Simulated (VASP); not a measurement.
EuSbO3:

```
Eu Sb O
1.0
     4.21866    0.00000    0.00000
     0.00000    4.21866    0.00000
     0.00000    0.00000    4.21866
Eu Sb O
1 1 3
Cartesian
  0.0000 0.0000 0.0000
  2.1093 2.1093 2.1093
  0.0000 2.1093 2.1093
  2.1093 0.0000 2.1093
  2.1093 2.1093 0.0000
```

The cell comes from a database or a generator and needn't be the stable form of this composition.

* Program: VASP 6.6.1
* Task: single point
* Functional: PBE
* Potentials or basis: VASP PAW PBE potentials, release 64 (Eu, Sb, O)
* Cutoff: 520 eV
* k mesh: 6 × 6 × 6
* Occupations: fermi-dirac, width 0.05 eV
* Spin: collinear spin, ferromagnetic start
* Starting moments: [7.0, 0.0, 0.0, 0.0, 0.0] μB

On this cell: pressure 0.5 GPa; largest force zero by symmetry; net moment 6.84 μB per cell; site moments Eu +6.62; Sb -0.02; O -0.02 μB; band gap on the k mesh none (metal or under the smearing width).


```
Eu Sb O
1.0
     4.21866    0.00000    0.00000
     0.00000    4.21866    0.00000
     0.00000    0.00000    4.21866
Eu Sb O
1 1 3
Direct
  0.00397 0.99842 0.99833
  0.50264 0.50363 0.50299
  0.99829 0.49722 0.50588
  0.49834 0.00034 0.50200
  0.50073 0.50297 0.00632
```

Task: What changes?

Result: The energy (extrapolated to zero smearing) moves by +0.5 meV/atom; pressure 0.5 GPa; largest force 0.196 eV/Å; net moment 6.84 μB per cell; site moments Eu +6.62; Sb -0.02; O -0.02 μB; band gap on the k mesh none (metal or under the smearing width).

Forces in eV/Å, atoms in the order of the input:
```
Eu   0.032  0.037 -0.008
Sb  -0.108 -0.160  0.029
O    0.115  0.036  0.042
O   -0.017  0.062  0.050
O   -0.022  0.024 -0.113
```

Caveats: spin-orbit coupling is left out, which moves the levels of the heavy elements; a cell with one magnetic atom can't hold antiferromagnetic order, which such compounds often take; without U or exact exchange the f levels are misplaced, which can shift volumes.

Time and hardware: of two timed runs behind this (PBE single point; inputs of 5 atoms), the shorter took 4.1 min of wall time and the longer 17 min, on one MPI rank of Intel Xeon Platinum 8375C (Ice Lake). Launch command: `mpirun -np 1 vasp_std > vasp.out`. The hosts were shared with other jobs.
